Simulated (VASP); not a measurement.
# Be3Rh (I4/mmm) in VASP: settings compared

Aim: see how the results for Be3Rh move with the level of theory and the settings. Levels: r2SCAN, LDA, r2SCAN+rVV10. Tasks: single point, relaxation of cell and atoms.

All numbers are computed with VASP 6.6.1; they aren't measurements. Logs are shortened: lines on timing, memory, paths and dates and some standing lists are left out, and cuts for length are marked.

## (1) The cell of the first run

It takes space group I4/mmm (No. 139, tetragonal). The conventional cell has a = 3.232 Å, b = 3.232 Å, c = 7.255 Å, α = 90.00°, β = 90.00°, γ = 90.00°. Be (site symmetry -4m2) has 8 Be at 2.29 to 2.43 Å and 4 Rh at 2.43 Å within 3.0 Å. Within 3.0 Å of Be (site symmetry 4/mmm) lie 4 Rh at 2.29 Å and 8 Be at 2.43 Å. Within 3.0 Å of Rh (site symmetry 4/mmm) lie 12 Be at 2.29 to 2.43 Å.

## (2) Single point, r2SCAN

The input, POSCAR:

```
Be3Rh
1.0
   -1.6161683574      1.6161683574      3.6274778421
    1.6161683574     -1.6161683574      3.6274778421
    1.6161683574      1.6161683574     -3.6274778421
Be Rh
3 1
Direct
    0.7500000000      0.2500000000      0.5000000000
    0.2500000000      0.7500000000      0.5000000000
    0.5000000000      0.5000000000      0.0000000000
    0.0000000000      0.0000000000      0.0000000000
```

The input, INCAR.step1:

```
PREC = Accurate
ENCUT = 520
ISMEAR = 1
SIGMA = 0.1
LREAL = False
LASPH = True
NELM = 60
NBANDS = 18
GGA = PE
ALGO = Normal
EDIFF = 1E-4
LWAVE = True
LCHARG = False
```

The input, INCAR.step2:

```
PREC = Accurate
ENCUT = 520
EDIFF = 1E-6
ISMEAR = 1
SIGMA = 0.1
LREAL = False
LASPH = True
NELM = 60
ALGO = Normal
ISIF = 2
LWAVE = False
LCHARG = False
METAGGA = R2SCAN
LMIXTAU = True
NBANDS = 18
ISTART = 1
```

The input, KPOINTS:

```
regular mesh
0
Gamma
  11 11 11
```

Potentials or basis: VASP PAW PBE potentials, release 64 (Be, Rh_pv).

Run with:

```sh
$ cat potpaw_PBE.64/Be/POTCAR potpaw_PBE.64/Rh_pv/POTCAR > POTCAR
$ cp INCAR.step1 INCAR
$ mpirun -np 1 vasp_std > vasp.out
$ cp INCAR.step2 INCAR
$ mpirun -np 1 vasp_std > vasp.out
```

OUTCAR:

```text
PREC = Accurate
   ENCUT = 520
   EDIFF = 1E-6
   ISMEAR = 1
   LREAL = False
   LASPH = True
   NELM = 60
   ISIF = 2
   METAGGA = R2SCAN
   ISTART = 1

 ion  position               nearest neighbor table
   1  0.750  0.250  0.500-   2 2.29   2 2.29   2 2.29   2 2.29   4 2.43   4 2.43   4 2.43   4 2.43

   2  0.250  0.750  0.500-   1 2.29   1 2.29   1 2.29   1 2.29   4 2.43   4 2.43   4 2.43   4 2.43

   3  0.500  0.500  0.000-   4 2.29   4 2.29   4 2.29   4 2.29
   4  0.000  0.000  0.000-   3 2.29   3 2.29   3 2.29   3 2.29   2 2.43   1 2.43   2 2.43   2 2.43
                             1 2.43   1 2.43   2 2.43   1 2.43

  LATTYP: Found a body centered tetragonal cell.
 ALAT       =     3.2323367148
 C/A-ratio  =     2.2444925527

  Lattice vectors:

 A1 = (  -1.6161683574,   1.6161683574,   3.6274778421)
 A2 = (   1.6161683574,  -1.6161683574,   3.6274778421)
 A3 = (   1.6161683574,   1.6161683574,  -3.6274778421)

Analysis of symmetry for initial positions (statically):
=====================================================================
 Subroutine PRICEL returns:
 Original cell was already a primitive cell.

 Routine SETGRP: Setting up the symmetry group for a
 body centered tetragonal supercell.

 Subroutine GETGRP returns: Found 16 space group operations
 (whereof 16 operations were pure point group operations)
 out of a pool of 16 trial point group operations.

The static configuration has the point symmetry D_4h.

Analysis of symmetry for dynamics (positions and initial velocities):
=====================================================================
 Subroutine PRICEL returns:
 Original cell was already a primitive cell.

 Routine SETGRP: Setting up the symmetry group for a
 body centered tetragonal supercell.

 Subroutine GETGRP returns: Found 16 space group operations
 (whereof 16 operations were pure point group operations)
 out of a pool of 16 trial point group operations.

The dynamic configuration has the point symmetry D_4h.

 Subroutine INISYM returns: Found 16 space group operations
 (whereof 16 operations are pure point group operations),
 and found     1 'primitive' translations

----------------------------------------------------------------------------------------

                                     Primitive cell

  volume of cell :      37.8999

  direct lattice vectors                    reciprocal lattice vectors
    -1.616168357  1.616168357  3.627477842     0.000000000  0.309373710  0.137836817
     1.616168357 -1.616168357  3.627477842     0.309373710  0.000000000  0.137836817
     1.616168357  1.616168357 -3.627477842     0.309373710  0.309373710  0.000000000

  length of vectors
     4.287492952  4.287492952  4.287492952     0.338690242  0.338690242  0.437520496

  position of ions in fractional coordinates (direct lattice)
     0.750000000  0.250000000  0.500000000
     0.250000000  0.750000000  0.500000000
     0.500000000  0.500000000  0.000000000
     0.000000000  0.000000000  0.000000000

  ion indices of the primitive-cell ions
   primitive index   ion index
                 1           1
                 2           2
                 3           3
                 4           4

----------------------------------------------------------------------------------------

 KPOINTS: regular mesh

Automatic generation of k-mesh.
 Grid dimensions read from file:
 generate k-points for:   11   11   11

 Generating k-lattice:

  Cartesian coordinates                     Fractional coordinates (reciprocal lattice)
     0.000000000  0.028124883  0.012530620     0.090909091 -0.000000000  0.000000000
     0.028124883  0.000000000  0.012530620    -0.000000000  0.090909091  0.000000000
     0.028124883  0.028124883  0.000000000     0.000000000  0.000000000  0.090909091

  Length of vectors
     0.030790022  0.030790022  0.039774591

  Shift w.r.t. Gamma in fractional coordinates (k-lattice)
     0.000000000  0.000000000  0.000000000

 Subroutine IBZKPT returns following result:
 ===========================================

 Found    126 irreducible k-points:

 Following reciprocal coordinates:
            Coordinates               Weight
  0.000000  0.000000  0.000000      1.000000
  0.090909 -0.000000  0.000000      8.000000
  0.181818  0.000000  0.000000      8.000000
  0.272727  0.000000  0.000000      8.000000
  0.363636  0.000000  0.000000      8.000000
  0.454545  0.000000 -0.000000      8.000000
[... 16 lines left out ...]
 -0.272727  0.181818  0.000000     16.000000
 -0.181818  0.181818  0.000000      4.000000
 [... further k-points ...]
   k-points           NKPTS =    126   k-points in BZ     NKDIM =    126   number of bands    NBANDS=     18
   number of dos      NEDOS =    301   number of ions     NIONS =      4
   total plane-waves  NPLWV =  32768
   dimension x,y,z NGX =    32 NGY =   32 NGZ =   32
   dimension x,y,z NGXF=    64 NGYF=   64 NGZF=   64
   ions per type =               3   1
   NGX,Y,Z   is equivalent  to a cutoff of  12.41, 12.41, 12.41 a.u.
   NGXF,Y,Z  is equivalent  to a cutoff of  24.82, 24.82, 24.82 a.u.
 SYSTEM =  unknown system
   PREC   = accura    normal or accurate (medium, high low for compatibility)
   ISTART =      1    job   : 0-new  1-cont  2-samecut
   ICHARG =      0    charge: 1-file 2-atom 10-const
   ISPIN  =      1    spin polarized calculation?
   LNONCOLLINEAR =      F non collinear calculations
   LSORBIT =      F    spin-orbit coupling
   LASPH  =      T    aspherical Exc in radial PAW
   ENCUT  =  520.0 eV  38.22 Ry    6.18 a.u.   7.97  7.97  7.97*2*pi/ulx,y,z
   NELM   =     60;   NELMIN=  2; NELMDL=  0     # of ELM steps
   EDIFF  = 0.1E-05   stopping-criterion for ELM
   LREAL  =      F    real-space projection
   EDIFFG = 0.1E-04   stopping-criterion for IOM
   NSW    =      0    number of steps for IOM
   IBRION =     -1    ionic relax: 0-MD 1-quasi-New 2-CG
   NFREE  =      0    steps in history (QN), initial steepest desc. (CG)
   ISIF   =      2    stress and relaxation
   ISYM   =      2    0-nonsym 1-usesym 2-fastsym
   POTIM  = 0.5000    time-step for ionic-motion
   TEBEG  =    0.0;   TEEND  =   0.0 temperature during run
   PSTRESS=    0.0 pullay stress
   NELECT =      21.0000    total number of electrons
   NUPDOWN=      -1.0000    fix difference up-down
   EMIN   =  10.00;   EMAX   =-10.00  energy-range for DOS
   EFERMI =   0.00;   METHOD = LEGACY
   ISMEAR =     1;   SIGMA  =   0.10  broadening in eV -4-tet -1-fermi 0-gaus
   EFERMI_NEDOS =   21; number of points for ismear=-14 and -15
   IALGO  =     38    algorithm
   IMIX   =      4    mixing-type and parameters
     AMIX     =   0.40;   BMIX     =  1.00
     AMIX_MAG =   1.60;   BMIX_MAG =  1.00
  volume/ion in A,a.u.               =       9.47        63.94
  Fermi-wavevector in a.u.,A,eV,Ry     =   1.344627  2.540977 24.599643  1.808023
  Thomas-Fermi vector in A             =   2.472606
   LORBIT       =      0    0 simple, 1 ext, 2 COOP (PROOUT), +10 PAW based schemes
   METAGGA = R2SCAN    functional components
   LHFCALC =     F    Hartree Fock is set to
   AEXX    =    0.0000 exact exchange contribution
   IVDW    =     0    specifies the selected vdW correction
   LEPSILON=     F    determine dielectric tensor
   LRPA    =     F    only Hartree local field effects (RPA)
 non-spin polarized calculation
 Methfessel and Paxton  Order N= 1 SIGMA  =   0.10
  energy-cutoff  :      520.00
  volume of cell :       37.90
 maximum number of plane-waves:      1034
   NGX = 15   NGY = 15   NGZ = 15

 number of electron      21.0000000 magnetization

 Free energy of the ion-electron system (eV)
  ---------------------------------------------------
  ext. energy  EPLUGINS =         0.00000000
  ---------------------------------------------------
  free energy    TOTEN  =       -38.96244482 eV

  energy without entropy =      -38.96155818  energy(sigma->0) =      -38.96214927

 E-fermi :   8.2697     XC(G=0): -12.7144

 val. band max:        8.2643557228   @ k =   0.2727   0.2727   0.0909
 cond. band min:       8.2720325271   @ k =   0.3636   0.0909   0.0909
 fundamental gap:      0.0076768043
 Fermi energy:         8.2696736994

 k-point     1 :       0.0000    0.0000    0.0000
  band No.  band energies     occupation
      1     -39.6905      2.00000
      2     -39.6745      2.00000
      3     -39.6745      2.00000
      4      -2.1857      2.00000
      5       3.7176      2.00000
      6       4.0122      2.00000
[... 10 lines left out ...]
     17      17.4839      0.00000
     18      18.7532      0.00000

 k-point     2 :       0.0909   -0.0000    0.0000
  band No.  band energies     occupation
      1     -39.6902      2.00000
      2     -39.6799      2.00000
      3     -39.6740      2.00000
      4      -2.0478      2.00000
      5       3.7342      2.00000
      6       3.9748      2.00000
[... 10 lines left out ...]
     17      17.7910      0.00000
     18      18.7228      0.00000

 k-point     3 :       0.1818    0.0000    0.0000
  band No.  band energies     occupation
      1     -39.6943      2.00000
      2     -39.6893      2.00000
      3     -39.6726      2.00000
      4      -1.6427      2.00000
      5       3.4902      2.00000
      6       3.7474      2.00000
[... 10 lines left out ...]
     17      18.4641      0.00000
     18      19.2882      0.00000

 k-point     4 :       0.2727    0.0000    0.0000
  band No.  band energies     occupation
      1     -39.7131      2.00000
      2     -39.6880      2.00000
      3     -39.6709      2.00000
      4      -0.9981      2.00000
      5       2.9210      2.00000
      6       3.5593      2.00000
[... 375 lines left out ...]
      4       0.0119      2.00000
      5       2.7724      2.00000
      6       3.6507      2.00000
[... 10 lines left out ...]
     17      19.9288      0.00000
     18      20.6277      0.00000

 k-point    23 :      -0.2727    0.1818    0.0000
  band No.  band energies     occupation
      1     -39.7113      2.00000
      2     -39.6908      2.00000
      3     -39.6860      2.00000
      4      -0.7361      2.00000
      5       3.3246      2.00000
      6       3.9599      2.00000
[... 10 lines left out ...]
     17      19.6696      0.00000
     18      20.1170      0.00000

 k-point    24 :      -0.1818    0.1818    0.0000
  band No.  band energies     occupation
      1     -39.6927      2.00000
      2     -39.6922      2.00000
      3     -39.6874      2.00000
      4      -1.2862      2.00000
      5       3.7732      2.00000
      6       3.9971      2.00000
[... 10 lines left out ...]
     17      19.2774      0.00000
     18      19.4164      0.00000

 [... further k-points ...]

------------------------ aborting loop because EDIFF is reached ----------------------------------------

  FORCE on cell =-STRESS in cart. coord.  units (eV):
  Direction    XX          YY          ZZ          XY          YZ          ZX
  --------------------------------------------------------------------------------------
  -------------------------------------------------------------------------------------
  Total        0.1056986      0.1056986      0.1060921      0.0000000      0.0000000      0.0000000
  in kB        4.4682931      4.4682931      4.4849304      0.0000000      0.0000000      0.0000000
  external PRESSURE =       4.4738389 kB  Pullay stress =       0.0000000 kB

 VOLUME and BASIS-vectors are now :
 -----------------------------------------------------------------------------
  energy-cutoff  :      520.00
  volume of cell :       37.90
      direct lattice vectors                 reciprocal lattice vectors
    -1.616168357  1.616168357  3.627477842     0.000000000  0.309373710  0.137836817
     1.616168357 -1.616168357  3.627477842     0.309373710  0.000000000  0.137836817
     1.616168357  1.616168357 -3.627477842     0.309373710  0.309373710  0.000000000

 POSITION                                       TOTAL-FORCE (eV/Angst)
 -----------------------------------------------------------------------------------
      0.00000      1.61617      1.81374         0.000000     -0.000000     -0.000000
      1.61617      0.00000      1.81374         0.000000     -0.000000      0.000000
      0.00000      0.00000      3.62748        -0.000000      0.000000     -0.000000
      0.00000      0.00000      0.00000        -0.000000      0.000000     -0.000000
 -----------------------------------------------------------------------------------
    total drift:                                0.000000     -0.000000     -0.000000

  FREE ENERGIE OF THE ION-ELECTRON SYSTEM (eV)
  ---------------------------------------------------
  free  energy   TOTEN  =       -38.9624448199 eV

  energy  without entropy=      -38.9615581766  energy(sigma->0) =      -38.96214927
```

Run time: 2.4 min. Hardware: 1 thread of AMD EPYC 9R45 (Zen 5), shared host; peak memory 0.21 GiB.

Results:

- Free energy: -38.9624 eV
- Pressure: 0.4 GPa
- Band gap on the k mesh: zero (an odd number of electrons rules out a gap without spin polarisation)

Caveat: the PAW data sets were made with another functional, which shifts forces and pressure a little.

[end of part 1 of 2]
